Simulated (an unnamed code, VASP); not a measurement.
## YIn: VASP beside the unnamed code

```
Y In
1.0
     3.46807    0.00000    0.00000
     0.00000    3.46807    0.00000
     0.00000    0.00000    4.91009
Y In
1 1
Direct
  0.50000 0.50000 0.50000
  0.00000 0.00000 0.00000
```

Alike in both runs: task single point; functional PBEsol; k mesh 14 × 14 × 14; occupations gaussian, width 0.15 eV; no spin polarisation.

```csv
,VASP,unnamed code
version,VASP 6.6.1,unnamed code
potentials or method,"VASP PAW PBE potentials, release 64 (Y_sv, In_d), cutoff 520 eV","scalar-relativistic, plane waves, PAW"
valence electrons in the cell,24,24
```

VASP gave:

| Quantity | Value |
| --- | --- |
| gap on the k mesh at the Fermi level (eV) | none |
| pressure (GPa) | -7.2 |
| traceless stress, the component that is largest in VASP (GPa) | -2.98 |

What did the unnamed code give for the same quantities?

gap on the k mesh at the Fermi level (eV): none; pressure (GPa): -7.2; traceless stress, the component that is largest in VASP (GPa): -2.99.

VASP's potentials were made for PBE, not for PBEsol. A gap of «none» marks a metal or a gap that the smearing closes.

Time and hardware:

- unnamed code: 6.7 s of wall time on 1 thread of an Intel Xeon 6975P-C (Granite Rapids), started by `dft run input.yaml --threads 1 --pin off --max-ram 2048MiB --backend cpu --events-out ev --progress --plain --runs-dir out`.

Each run was timed once on a shared host, so it is rough. A time includes anything else that the run computed. The unnamed code was a development build.
